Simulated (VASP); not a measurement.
VASP 6.6.1 run: H3BrO

INCAR

```
IBRION = -1
NELM = 56
PREC = Accurate
NBANDS = 8
LWAVE = .FALSE.
LREAL = .FALSE.
LASPH = .TRUE.
ISIF = 2
GGA = PE
ISMEAR = -1
LCHARG = .FALSE.
ENCUT = 520
SIGMA = 0.02
EDIFF = 1E-7
NSW = 0
```

KPOINTS

```
KPOINTS created by Atomic Simulation Environment
0
Gamma
6 6 6
0 0 0
```

POSCAR

```
H  Br O
 1.0000000000000000
     3.2155408143912250   -2.5217953716666051    0.1448882263195886
     3.2155408143912250    2.5217953716666051    0.1448882263195886
    -1.4173373105040488   -0.0000000000000000    3.8354469856215534
 H   Br  O
   3   1   1
Cartesian
  1.5224058529770188 -0.0000000000000000  1.4453463491324989
  2.1124572873616474 -0.8275331183950732  2.7515656501275232
  2.1124572873616474  0.8275331183950732  2.7515656501275232
 -1.3610316525397355 -0.0000000000000000  3.7964721856111527
  2.2243410999585289 -0.0000000000000000  2.1767744585812467
```

The recommended PBE PAW datasets give the neutral cell 16 valence electrons.

Command

```
mpirun -np 1 vasp_std
```

OSZICAR

```
N       E                     dE             d eps       ncg     rms          rms(c)
DAV:   1     0.918889858481E+02    0.91889E+02   -0.76604E+03  1088   0.170E+03
DAV:   2    -0.172298236424E+02   -0.10912E+03   -0.10912E+03  1944   0.293E+02
DAV:   3    -0.215602005936E+02   -0.43304E+01   -0.43304E+01  1144   0.755E+01
DAV:   4    -0.216141933412E+02   -0.53993E-01   -0.53993E-01  1448   0.824E+00
DAV:   5    -0.216149075066E+02   -0.71417E-03   -0.71417E-03  1096   0.799E-01    0.699E+00
DAV:   6    -0.206376480171E+02    0.97726E+00   -0.52907E+00  1088   0.248E+01    0.307E+00
DAV:   7    -0.206244728730E+02    0.13175E-01   -0.13741E-01  1088   0.421E+00    0.181E+00
DAV:   8    -0.206352251214E+02   -0.10752E-01   -0.49850E-02  1280   0.229E+00    0.350E-01
DAV:   9    -0.206367446258E+02   -0.15195E-02   -0.44039E-03  1232   0.714E-01    0.607E-02
DAV:  10    -0.206369367679E+02   -0.19214E-03   -0.27360E-04  1272   0.197E-01    0.337E-02
DAV:  11    -0.206370116768E+02   -0.74909E-04   -0.12423E-04  1096   0.131E-01    0.113E-02
DAV:  12    -0.206370122964E+02   -0.61958E-06   -0.19117E-05  1104   0.534E-02    0.339E-03
DAV:  13    -0.206370126244E+02   -0.32802E-06   -0.78060E-07  1080   0.127E-02    0.161E-03
DAV:  14    -0.206370127718E+02   -0.14739E-06   -0.39742E-07  1064   0.800E-03    0.406E-04
DAV:  15    -0.206370127794E+02   -0.76674E-08   -0.25190E-08   544   0.232E-03
   1 F= -.20637013E+02 E0= -.20637013E+02  d E =-.306553E-10
```

From OUTCAR

```
k-points           NKPTS =     68   k-points in BZ     NKDIM =     68   number of bands    NBANDS=      8

   NELECT =      16.0000    total number of electrons

   dimension x,y,z NGX =    30 NGY =   30 NGZ =   30
   dimension x,y,z NGXF=    60 NGYF=   60 NGZF=   60

  energy-cutoff  :      520.00
  volume of cell :       63.24
      direct lattice vectors                 reciprocal lattice vectors
     3.215540814 -2.521795372  0.144888226     0.152948123 -0.198271440  0.056519900
     3.215540814  2.521795372  0.144888226     0.152948123  0.198271440  0.056519900
    -1.417337311  0.000000000  3.835446986    -0.011555567  0.000000000  0.256455602

 k-points in reciprocal lattice and weights: KPOINTS created by Atomic Simulation Env
   0.00000000  0.00000000  0.00000000       0.005
   0.16666667  0.00000000  0.00000000       0.019
   0.33333333  0.00000000  0.00000000       0.019
   0.50000000  0.00000000 -0.00000000       0.009
   0.16666667  0.16666667  0.00000000       0.009
   0.33333333  0.16666667  0.00000000       0.019
   0.50000000  0.16666667  0.00000000       0.019
  -0.33333333  0.16666667 -0.00000000       0.019
   ...

 E-fermi :  -0.6481

 k-point     1 :       0.0000    0.0000    0.0000
  band No.  band energies     occupation
      1     -22.9283      2.00000
      2     -13.9265      2.00000
      3      -9.9092      2.00000
      4      -9.9092      2.00000
      5      -5.0820      2.00000
      6      -1.5579      2.00000
      7      -1.5578      2.00000
      8      -1.0211      2.00000

 k-point     2 :       0.1667    0.0000    0.0000
  band No.  band energies     occupation
      1     -22.9208      2.00000
      2     -13.9607      2.00000
      3      -9.9003      2.00000
      4      -9.8221      2.00000
      5      -5.1101      2.00000
      6      -1.9745      2.00000
      7      -1.5960      2.00000
      8      -1.1179      2.00000

 k-point     3 :       0.3333    0.0000    0.0000
  band No.  band energies     occupation
      1     -22.9056      2.00000
      2     -14.0275      2.00000
      3      -9.8821      2.00000
      4      -9.6395      2.00000
      5      -5.1687      2.00000
      6      -2.7187      2.00000
      7      -1.6730      2.00000
      8      -1.1897      2.00000

 k-point     4 :       0.5000    0.0000   -0.0000
  band No.  band energies     occupation
      1     -22.8980      2.00000
      2     -14.0601      2.00000
      3      -9.8730      2.00000
      4      -9.5430      2.00000
      5      -5.2005      2.00000
      6      -3.0430      2.00000
      7      -1.7119      2.00000
      8      -1.2130      2.00000

 k-point     5 :       0.1667    0.1667    0.0000
  band No.  band energies     occupation
      1     -22.9168      2.00000
      2     -13.9356      2.00000
      3      -9.9483      2.00000
      4      -9.8028      2.00000
      5      -5.1363      2.00000
      6      -1.9861      2.00000
      7      -1.7022      2.00000
      8      -1.2188      2.00000

 k-point     6 :       0.3333    0.1667    0.0000
  band No.  band energies     occupation
      1     -22.9035      2.00000
      2     -13.9639      2.00000
      3      -9.9454      2.00000
      4      -9.7004      2.00000
      5      -5.2204      2.00000
      6      -2.5004      2.00000
      7      -1.7544      2.00000
      8      -1.2660      2.00000

 ...

  Total        0.7972485      1.0750885      1.0184628      0.0000000      0.0000000      0.1260228
  in kB       20.1986636     27.2378694     25.8032291      0.0000000      0.0000000      3.1928463
  external PRESSURE =      24.4132540 kB  Pullay stress =       0.0000000 kB

 POSITION                                       TOTAL-FORCE (eV/Angst)
 -----------------------------------------------------------------------------------
      1.52241      0.00000      1.44535        -0.289346      0.000000     -0.346099
      2.11246     -0.82753      2.75157        -0.020954     -0.376123      0.247683
      2.11246      0.82753      2.75157        -0.020954      0.376123      0.247683
     -1.36103      0.00000      3.79647         0.043866      0.000000     -0.020078
      2.22434      0.00000      2.17677         0.287389      0.000000     -0.129188
 -----------------------------------------------------------------------------------
    total drift:                                0.000678     -0.000000     -0.000045

  FREE ENERGIE OF THE ION-ELECTRON SYSTEM (eV)
  ---------------------------------------------------
  free  energy   TOTEN  =       -20.6370127794 eV

  energy  without entropy=      -20.6370127794  energy(sigma->0) =      -20.63701278
```

It converged. Results: pressure 2.4 GPa; largest force 0.45 eV/Å.

One setting is odd (too few bands), but here it hardly changes the result.

On sound settings PBE gives a gap of 4.41 eV on its mesh and a pressure of 2.4 GPa for the intended cell. This run's energy (σ→0) differs from it by 0 meV an atom.

The run took about 29 s on one core of a shared host (Intel Xeon Platinum 8488C) and held 0.2 GiB at most.
